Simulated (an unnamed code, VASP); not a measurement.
**Cross-check of BePd between VASP and the unnamed code**

Aim: how closely do two programs agree when they are given the same cell, functional and k mesh? The cell is taken from a series of runs on this material, whose earlier steps may have relaxed, scaled, displaced or heated it; both programs get it as it stands.

Calculated with the unnamed code; plane waves, with VASP 6.6.1 beside it; PBE with D3(BJ).

## Step 1: The structure

It takes space group Pm-3m (No. 221, cubic). The conventional cell has a = 2.813 Å, b = 2.813 Å, c = 2.813 Å, α = 90.00°, β = 90.00°, γ = 90.00°. Nearest to Be lie 8 Pd at 2.44 Å. Nearest to Pd lie 8 Be at 2.44 Å. Farther neighbours are not listed.

Coordinates:

```
Be Pd
1.0
     2.81300    0.00000    0.00000
     0.00000    2.81300    0.00000
     0.00000    0.00000    2.81300
Be Pd
1 1
Cartesian
  0.0000 0.0000 0.0000
  1.4065 1.4065 1.4065
```

## Step 2: VASP: relaxation of cell and atoms, PBE with D3(BJ)

The relaxed volume is the usual yardstick between codes: in a stiff, nearly cubic crystal its relative difference is about their pressure difference at one cell divided by the bulk modulus.

Lines of VASP's logs that name or quote its potential files are left out.

Contents of INCAR:

```
PREC     = Accurate       # precision mode
ENCUT    = 600            # plane-wave cutoff, eV
EDIFF    = 1E-6           # SCF threshold, eV
ISMEAR   = 0              # smearing method
SIGMA    = 0.1            # smearing width, eV
LREAL    = F              # projectors in reciprocal space
LASPH    = T              # aspherical terms in the spheres
NELM     = 80             # most SCF steps
ALGO     = Fast           # electronic algorithm
ISIF     = 3              # what is computed and relaxed
LWAVE    = F              # write WAVECAR
LCHARG   = F              # write CHGCAR
GGA      = PE             # functional
IVDW     = 12             # dispersion correction
IBRION   = 2              # ionic algorithm
NSW      = 80             # ionic steps
EDIFFG   = -0.005         # ionic threshold
```

Contents of POSCAR:

```
BePd
1.0
    2.8130000000      0.0000000000      0.0000000000
    0.0000000000      2.8130000000      0.0000000000
    0.0000000000      0.0000000000      2.8130000000
Be Pd
1 1
Direct
    0.0000000000      0.0000000000      0.0000000000
    0.5000000000      0.5000000000      0.5000000000
```

Contents of KPOINTS:

```
Automatic mesh
0
Gamma
  12 12 12
```

Potentials, in the order of the species: Be and Pd (PBE family, release 64).

On the command line:

```
> mpirun -np 1 vasp_std > vasp.out
```

Numbers of over 12 decimals in the logs are rounded to 6 here.

The log of the run:

```text
[banner, memory and clock lines left out]
POSCAR found type information on POSCAR BePd
 POSCAR found :  2 types and       2 ions
 LDA part: xc-table for (Slater+PW92), standard interpolation
 POSCAR, INCAR and KPOINTS ok, starting setup
 FFT: planning ... GRIDC
 FFT: planning ... GRID_SOFT
 FFT: planning ... GRID
 WAVECAR not read
 entering main loop
N       E                     dE             d eps       ncg     rms          rms(c)
DAV:   1     0.519959824875E+02    0.51996E+02   -0.71460E+03  1688   0.129E+03
DAV:   2    -0.100462227169E+02   -0.62042E+02   -0.58968E+02  1754   0.224E+02
DAV:   3    -0.110503286265E+02   -0.10041E+01   -0.99879E+00  2010   0.323E+01
DAV:   4    -0.110574621705E+02   -0.71335E-02   -0.71325E-02  1852   0.285E+00
DAV:   5    -0.110575876652E+02   -0.12549E-03   -0.12549E-03  1968   0.411E-01    0.990E+00
RMM:   6    -0.102580904860E+02    0.79950E+00   -0.30621E+00  1680   0.168E+01    0.331E+00
RMM:   7    -0.101544906325E+02    0.10360E+00   -0.22944E-01  1680   0.494E+00    0.178E+00
RMM:   8    -0.101397305287E+02    0.14760E-01   -0.30209E-03  1680   0.514E-01    0.487E-01
RMM:   9    -0.101386311026E+02    0.10994E-02   -0.60632E-04  1685   0.226E-01    0.536E-02
RMM:  10    -0.101386264142E+02    0.46884E-05   -0.11031E-04  1748   0.929E-02    0.141E-02
RMM:  11    -0.101386278079E+02   -0.13937E-05   -0.28283E-05  1728   0.446E-02    0.960E-03
RMM:  12    -0.101386277196E+02    0.88288E-07   -0.58165E-06  1559   0.246E-02
   1 F= -.11178728E+02 E0= -.11176126E+02  d E =-.111787E+02
       N       E                     dE             d eps       ncg     rms          rms(c)
DAV:   1    -0.104882431615E+02   -0.34962E+00   -0.63326E+00  1704   0.285E+01    0.464E+00
RMM:   2    -0.101190392300E+02    0.36920E+00   -0.12735E+00  1680   0.113E+01    0.126E+00
RMM:   3    -0.100887580210E+02    0.30281E-01   -0.72461E-02  1680   0.273E+00    0.322E-01
RMM:   4    -0.100866018207E+02    0.21562E-02   -0.52228E-03  1680   0.527E-01    0.107E-01
RMM:   5    -0.100867200345E+02   -0.11821E-03   -0.71206E-04  1682   0.202E-01    0.357E-02
RMM:   6    -0.100867807282E+02   -0.60694E-04   -0.11945E-04  1735   0.907E-02    0.150E-02
RMM:   7    -0.100867829158E+02   -0.21876E-05   -0.30738E-05  1712   0.491E-02    0.898E-03
RMM:   8    -0.100867834427E+02   -0.52686E-06   -0.61862E-06  1387   0.184E-02
   2 F= -.11180180E+02 E0= -.11177461E+02  d E =-.145121E-02
       N       E                     dE             d eps       ncg     rms          rms(c)
DAV:   1    -0.102117049740E+02   -0.12492E+00   -0.14539E+00  1714   0.138E+01    0.207E+00
RMM:   2    -0.101280400300E+02    0.83665E-01   -0.28626E-01  1680   0.532E+00    0.727E-01
RMM:   3    -0.101200438433E+02    0.79962E-02   -0.18370E-02  1680   0.136E+00    0.281E-01
RMM:   4    -0.101194983732E+02    0.54547E-03   -0.16455E-03  1680   0.284E-01    0.446E-02
RMM:   5    -0.101195032271E+02   -0.48539E-05   -0.11041E-04  1680   0.105E-01    0.204E-02
RMM:   6    -0.101195103284E+02   -0.71013E-05   -0.19847E-05  1612   0.366E-02    0.582E-03
RMM:   7    -0.101195106654E+02   -0.33695E-06   -0.50409E-06  1382   0.186E-02
   3 F= -.11187054E+02 E0= -.11184365E+02  d E =-.832517E-02
[... lines that VASP prints between these steps are left out, but for these:]
 reached required accuracy - stopping structural energy minimisation
```

From OUTCAR (step 2):

```text
 ion  position               nearest neighbor table
   1  0.000  0.000  0.000-   2 2.44   2 2.44   2 2.44   2 2.44   2 2.44   2 2.44   2 2.44   2 2.44

   2  0.500  0.500  0.500-   1 2.44   1 2.44   1 2.44   1 2.44   1 2.44   1 2.44   1 2.44   1 2.44

----------------------------------------------------------------------------------------

  volume of cell :      22.2592

  direct lattice vectors                    reciprocal lattice vectors
     2.813000000  0.000000000  0.000000000     0.355492357  0.000000000  0.000000000
     0.000000000  2.813000000  0.000000000     0.000000000  0.355492357  0.000000000
     0.000000000  0.000000000  2.813000000     0.000000000  0.000000000  0.355492357

 Following reciprocal coordinates:
            Coordinates               Weight
  0.000000  0.000000  0.000000      1.000000
  0.083333  0.000000  0.000000      6.000000
  0.166667  0.000000  0.000000      6.000000
  0.250000  0.000000  0.000000      6.000000
  0.333333  0.000000  0.000000      6.000000
  0.416667  0.000000  0.000000      6.000000
  0.500000  0.000000  0.000000      3.000000
  0.083333  0.083333  0.000000     12.000000
  0.166667  0.083333  0.000000     24.000000
  0.250000  0.083333  0.000000     24.000000
  0.333333  0.083333  0.000000     24.000000
  0.416667  0.083333  0.000000     24.000000
  0.500000  0.083333  0.000000     12.000000
  0.166667  0.166667  0.000000     12.000000
  0.250000  0.166667  0.000000     24.000000
  0.333333  0.166667  0.000000     24.000000
  0.416667  0.166667  0.000000     24.000000
  0.500000  0.166667  0.000000     12.000000
[...]
8      20.0481      0.00000
      9      20.0481      0.00000
     10      21.8702      0.00000

 k-point     7 :       0.5000    0.0000    0.0000
  band No.  band energies     occupation
      1       3.0940      2.00000
      2       5.0195      2.00000
      3       5.4891      2.00000
      4       6.2867      2.00000
      5       6.2867      2.00000
      6       8.0425      2.00000
      7      10.2891      1.08261
      8      20.6254      0.00000
      9      20.6254      0.00000
     10      21.6941      0.00000

 k-point     8 :       0.0833    0.0833    0.0000
  band No.  band energies     occupation
      1       0.6996      2.00000
      2       4.5988      2.00000
      3       4.6420      2.00000
      4       7.6160      2.00000
      5       7.7208      2.00000
      6       7.8196      2.00000
      7      15.1954      0.00000
      8      15.6539      0.00000
      9      16.1956      0.00000
     10      24.6320      0.00000

 k-point     9 :       0.1667    0.0833    0.0000
  band No.  band energies     occupation
      1       1.0878      2.00000
      2       4.6939      2.00000
      3       4.8380      2.00000
      4       7.2672      2.00000
      5       7.4154      2.00000
      6       7.8226      2.00000
      7      14.1243      0.00000
      8      16.1984      0.00000
      9      16.8767      0.00000
     10      24.1969      0.00000

 [... further k-points ...]

------------------------ aborting loop because EDIFF is reached ----------------------------------------

 Edisp (eV)   -1.06754

 E8    (eV) :    -0.4365

  FORCE on cell =-STRESS in cart. coord.  units (eV):
  Direction    XX          YY          ZZ          XY          YZ          ZX
  --------------------------------------------------------------------------------------
  augment    73.58121    73.58121    73.58121    -0.00000     0.00000    -0.00000
  -------------------------------------------------------------------------------------
  Total      -0.00230    -0.00230    -0.00230     0.00000    -0.00000     0.00000
  in kB      -0.16956    -0.16956    -0.16956     0.00000    -0.00000     0.00000
  external pressure =       -0.17 kB  Pullay stress =        0.00 kB

 VOLUME and BASIS-vectors are now :
 -----------------------------------------------------------------------------
  energy-cutoff  :      600.00
  volume of cell :       21.71
      direct lattice vectors                 reciprocal lattice vectors
     2.789484016  0.000000000 -0.000000000     0.358489238  0.000000000 -0.000000000
    -0.000000000  2.789484016 -0.000000000    -0.000000000  0.358489238 -0.000000000
     0.000000000  0.000000000  2.789484016     0.000000000  0.000000000  0.358489238

 POSITION                                       TOTAL-FORCE (eV/Angst)
 -----------------------------------------------------------------------------------
      0.00000      0.00000      0.00000        -0.000000     -0.000000      0.000000
      1.39474      1.39474      1.39474         0.000000      0.000000      0.000000
 -----------------------------------------------------------------------------------
    total drift:                                0.000000     -0.000000     -0.000000

  FREE ENERGIE OF THE ION-ELECTRON SYSTEM (eV)
  ---------------------------------------------------
  free  energy   TOTEN  =       -11.1870535381 eV

  energy  without entropy=      -11.1816756522  energy(sigma->0) =      -11.18436460

 reached required accuracy - stopping structural energy minimisation

[... 15 further parts left out ...]
```

CONTCAR:

```
BePd
   1.00000000000000
     2.7894840156371155    0.0000000000000000   -0.0000000000000000
    -0.0000000000000000    2.7894840156371155   -0.0000000000000000
     0.0000000000000000    0.0000000000000000    2.7894840156371155
  Be              Pd
     1     1
Direct
     0.0000000000000000    0.0000000000000000    0.0000000000000000
     0.5000000000000000    0.5000000000000000    0.5000000000000000
```

## Step 3: unnamed code: relaxation of cell and atoms, PBE with D3(BJ)

The unnamed code runs on its default PAW (the set named soft_2) files.

The same cell, functional, mesh and smearing now go to the unnamed code, which takes its cutoff from its data sets.

Contents of input.yaml:

```yaml
crystal:
  lattice:
    - [2.813, 0.0, 0.0]
    - [0.0, 2.813, 0.0]
    - [0.0, 0.0, 2.813]
  atoms:
    - { symbol: Be, position: [0.0, 0.0, 0.0] }
    - { symbol: Pd, position: [0.5, 0.5, 0.5] }
kpoints:
  mp_grid: { grid: [12, 12, 12] }
hamiltonian:
  xc: pbe
  dispersion: d3bj
scf:
  occupations: { method: gaussian, width: 0.1 }
output:
  forces: true
  stress: true
  eigenvalues: true
  write_density: true
  write_potential: true
  elf: true
  volumetric_format: npy
relax:
  adjacent_minimum: "off"
  f_tol: 0.005
  max_steps: 60
  cell: { stress_tol: 0.03 }
```

On the command line:

```
> dft run input.yaml --threads 4 --pin off --max-ram 8192MiB --backend cpu --events-out ev --progress --plain --runs-dir out
```

The log of the run:

```text
Engine: dft, aarch64-unknown-linux-gnu
Pseudopotentials: kind: paw
Pseudopotential: Be, paw, valence charge 2, recommended cutoff 420 eV (normal), Be.paw
Pseudopotential: Pd, paw, valence charge 18, recommended cutoff 420 eV (normal), Pd.paw
Functional definition: PBE
  parameter kappa = 0.804
  parameter beta = 0.066725
  exchange = pbe_x(kappa = kappa, mu = beta*pi^2/3)
  correlation = pbe_c(beta = beta)
Crystal: 2 atoms, lattice volume = 22.259 Å³
Basis set: ecut = 420 eV, 461 PW (Γ), exchange–correlation on 40×40×40 points (8 copies of the dense FFT grid, shifted against one another)
Bands: 14, of which v1, the nominal top of the filled ones, is band 10 counted from 1 (9 counted from 0)
Symmetry: 48 space group operations
Space group: Pm-3m (ITA 221), of the structure as read, at distance tolerance 2.8e-5 Å
k-points: 84 of 1728
Non-local potential: Be, projectors of the file, l = 0: 2, l = 1: 2, l = 2: 1
Non-local potential: Pd, projectors of the file, l = 0: 2, l = 1: 2, l = 2: 2, l = 3: 1
PAW form: soft (Blöchl's): semilocal exchange-correlation on the pseudo side does not see the compensation charge
PAW one-centre angular grid: Be, 110 points (default); XC on 64 Gauss nodes
PAW one-centre angular grid: Pd, 590 points (default); XC on 64 Gauss nodes
Initial density: superposition of atomic densities (neutral atoms: chi_scale 0, normalization atom), corrected by the library's trained network
Initial wavefunctions: pseudopotential atomic-orbital guess
Functional: x = pbe(κ = 0.804, μ = 0.219515), c = pbe(β = 0.066725)
SCF iter   1: F=—  HF=-7067.806937 eV  |F-HF|=—  |Δ(HF+E_count)|=         —  Δρ=2.27e-3  dr2=4.09e-4  ethr=1.77e-3  ⟨swp⟩=5.0  Hψ=6667  notcnv=0
preconditioner: auto → none  [metal: Δε(μ)=0.031 eV  Ē_g=10.787 eV  σ=0.100 eV  W_gap=0.17  n_scr=6 (ndim 8)  ℏωp=27.3 eV  f_vac=0.000  D(μ)=1.06/eV (n_scr^D=6)  sad-step TF]
SCF iter   2: F=—  HF=-7067.806845 eV  |F-HF|=—  |Δ(HF+E_count)|=   9.25e-5  Δρ=1.40e-3  dr2=3.08e-4  ethr=2.04e-6  ⟨swp⟩=1.8  Hψ=2042  notcnv=0
SCF iter   3: F=—  HF=-7067.806841 eV  |F-HF|=—  |Δ(HF+E_count)|=   3.67e-6  Δρ=5.91e-4  dr2=7.47e-5  ethr=1.54e-6  ⟨swp⟩=2.0  Hψ=1631  notcnv=0
SCF iter   4: F=—  HF=-7067.806818 eV  |F-HF|=—  |Δ(HF+E_count)|=   2.30e-5  Δρ=8.78e-5  dr2=1.24e-6  ethr=3.73e-7  ⟨swp⟩=2.6  Hψ=1657  notcnv=0
iter 5 did not close the SCF: its close was put off for the readings that it lacked (scf_convergence_deferred on its scf_iter line)
SCF iter   5: F=-7067.806818 eV  HF=-7067.806818 eV  |F-HF|=7.27e-9  |Δ(HF+E_count)|=   1.99e-7  Δρ=1.24e-5  dr2=2.15e-8  ethr=6.18e-9  ⟨swp⟩=2.6  Hψ=1904  notcnv=0
SCF iter   6: F=-7067.806818 eV  HF=-7067.806818 eV  |F-HF|=1.07e-9  |Δ(HF+E_count)|=   1.12e-9  Δρ=2.13e-6  dr2=1.17e-9  ethr=1.08e-10  ⟨swp⟩=5.2  Hψ=5818  notcnv=0
SCF 1 converged in 6 iterations: F = -7067.806818 eV  dr2 = 1.17e-9
  greatest PAW one-centre occupation: 0.999 electrons in one spin orbital (limit 2), on the Pd atom at site 1 (counted from 0), in its partial waves of l = 0
relax step   1: F+E_penalty+E_count = -7067.80681787 eV  Δ(F+E_penalty+E_count) = +0.000e0 eV  max|allowed force component| = 4.122e-29 eV/Å  Δτ_max = 0.0000 Å  P = -4.587 GPa  Ω = 22.259 Å³  (6 SCF iters, dr2 threshold 1.00e-7 eV, accepted)
[...]
relax step   2: F+E_penalty+E_count = -7067.81505147 eV  Δ(F+E_penalty+E_count) = -8.234e-3 eV  max|allowed force component| = 6.360e-30 eV/Å  Δτ_max = 0.0000 Å  P = +0.797 GPa  Ω = 21.610 Å³  energy of the carried Pulay correction = +2.545e-4 eV  (6 SCF iters, dr2 threshold 2.00e-7 eV, accepted)
[...]
relax step   3: F+E_penalty+E_count = -7067.81523545 eV  Δ(F+E_penalty+E_count) = -1.840e-4 eV  max|allowed force component| = 4.207e-30 eV/Å  Δτ_max = 0.0000 Å  P = -0.037 GPa  Ω = 21.704 Å³  energy of the carried Pulay correction = +2.173e-4 eV  (6 SCF iters, dr2 threshold 2.00e-7 eV, accepted)
[...]
relax step   4: F+E_penalty+E_count = -7067.81523758 eV  Δ(F+E_penalty+E_count) = -2.132e-6 eV  max|allowed force component| = 8.382e-30 eV/Å  Δτ_max = 0.0000 Å  P = -0.000 GPa  Ω = 21.700 Å³  energy of the carried Pulay correction = +2.190e-4 eV  (7 SCF iters, accepted)
[...]
relax step   5: F+E_penalty+E_count = -7067.81499170 eV  Δ(F+E_penalty+E_count) = +2.459e-4 eV  max|allowed force component| = 3.944e-30 eV/Å  Δτ_max = 0.0000 Å  P = +0.010 GPa  Ω = 21.700 Å³  stress off target by 9.71e-3 GPa  SCF on the basis re-selected at this cell (its energy is not comparable with the rows above)  (6 SCF iters)
basis re-selected at this cell: Δ(F+E_penalty+E_count) = +2.459e-4 eV, ΔP = +0.010 GPa vs the last step (what re-selecting the basis moved, of the pressure what is left beyond the Pulay correction that the steps carried, after the strain that the cell walked since its last selection, with what the two solves' SCF thresholds leave and, on support functions, any second-order correction that the steps lacked; it is no m [...]
SCF converged after 6 iterations
Free energy (F): -7067.814992 eV
Harris-Foulkes:  -7067.814992 eV  (|F-HF|=0.00e0)
Internal energy: -7067.809592 eV  (E = F + TS)
E sigma→0 (E₀):  -7067.812292 eV
Entropy (-TS):   -0.005399 eV (-2.700 meV/atom)
Fermi energy:    17.502319 eV
--- Per-component energies (eV) ---
  E_band       = -180.888268
  E_kinetic    = 535.345294
  E_local      = -2171.650724  (includes V_loc(G=0)·N_el)
  E_nonlocal   = 219.848285
  E_hartree    = 900.093479
  E_xc         = -189.865230
  E_vxc        = -234.414490  (∫ρ·V_xc dr)
  E_paw        = -3809.235402  (= ΣΔE_a)
  E_vpaw       = -330.203796  (= ΣTr[D̂ρ^β])
  E_aug_tail   = 0.000204  (compensation charges beyond the density's cutoff)
  E_ewald      = -2551.277412
  E_disp       = -1.068086  (pairwise vdW)
  E_smearing   = -0.005399  (= −TS)
  E_closure    = -0.000000  (closes the sum)
  Σ components = -7067.814992   (vs F -7067.814992, Δ=0.00e0)
--- Forces (eV/Å), atoms counted from 1 ---
  atom   1  Be    -0.00000000     0.00000000    -0.00000000
  atom   2  Pd    -0.00000000     0.00000000    -0.00000000
  max |Σ_I F_I| component: 8.94e-30 eV/Å
--- Stress (GPa, compression-positive) ---
        0.009710       0.000000      -0.000000
        0.000000       0.009710      -0.000000
       -0.000000      -0.000000       0.009710
  P = ⅓ Tr σ = 0.0097 GPa (0.097 kbar)
--- Band table (eV; the first three rows and the last of 84) ---
  k-point 0: bands = [... 6 lower, 11.7153, 15.0994, 15.0994, 15.0994, 22.8849, 22.8849, 22.8849, 31.9207]
  k-point 1: bands = [... 6 lower, 11.7876, 14.9611, 14.9611, 15.1091, 22.3738, 23.1462, 23.1462, 31.6757]
  k-point 2: bands = [... 6 lower, 11.9887, 14.6141, 14.6141, 15.1359, 21.1862, 23.8632, 23.8632, 31.0450]
  k-point 83: bands = [... 6 lower, 10.8841, 16.2596, 16.2596, 22.2720, 23.1966, 23.1966, 23.1966, 24.3257]
--- Relaxed structure (4 steps of the walk, 4 accepted, 1 SCFs on fresh bases) ---
  F+E_penalty+E_count = -7067.81499170 eV   max|allowed force component| = 3.944e-30 eV/Å   (the final SCF, on the basis selected at the relaxed cell)
  cell:  # Å, volume = 21.6998 Å³
    - [2.789234, 0, 0]
    - [0, 2.789234, 0]
    - [0, 0, 2.789234]
  atoms:
    - { symbol: Be, position: [0, 0, 0] }
    - { symbol: Pd, position: [0.5, 0.5, 0.5] }
```

Wall time 2.2 s (4 threads of Arm Neoverse V2, shared host); peak memory 0.31 GiB.

The column dr2 measures how far the density is from self-consistency, as an energy; F and HF (Harris–Foulkes) agree once it is small.

## Step 4: Comparison

Known differences besides the potentials themselves: the data sets hold 20 valence electrons in the unnamed code (on its default PAW (the set named soft_2) files) and 12 in VASP; the cutoff is 420 eV in the unnamed code and 600 eV in VASP; the unnamed code adds a Pulay correction to the stress that steers its cell, VASP none. Total energies have different zeros and are not compared.

The two programs side by side:

```
                                         quantity  unnamed  VASP  difference
                                      volume (Å³)   21.70  21.71     -0.03 %
edge a after relaxation, in the typed setting (Å)   2.789  2.789     -0.01 %
```

## Step 5: What came out

```
difference in volume (relaxation of cell and atoms, PBE with D3(BJ)) : -0.027 %
```

**Reading.** The difference in volume is -0.027 % (relaxation of cell and atoms, PBE with D3(BJ)), within the 1.2 % picked in this series as the mark of a large difference, as far as the stopping tolerances let one tell. The data sets hold unlike numbers of valence electrons (20 in the unnamed code and 12 in VASP), so part of the differences may come from the potentials. Such differences can come from data sets, numerical settings and the points named under the comparisons, not from the functional's error against experiment.

[Lines on the potential files, build, host, timing and source positions are cut from VASP's logs without a mark.]

[Logs are printed without paths, hosts, clocks, repeated set-up lines and the standing remarks that a program may print on its own settings, such as how far it seeks lower states.]

[Hosts, paths, dates, database ids (printed as entryN), source tags and the programs' standing remarks are cut or masked in the printed files.]

[VASP runs that did not converge can be left out without a line of their own.]
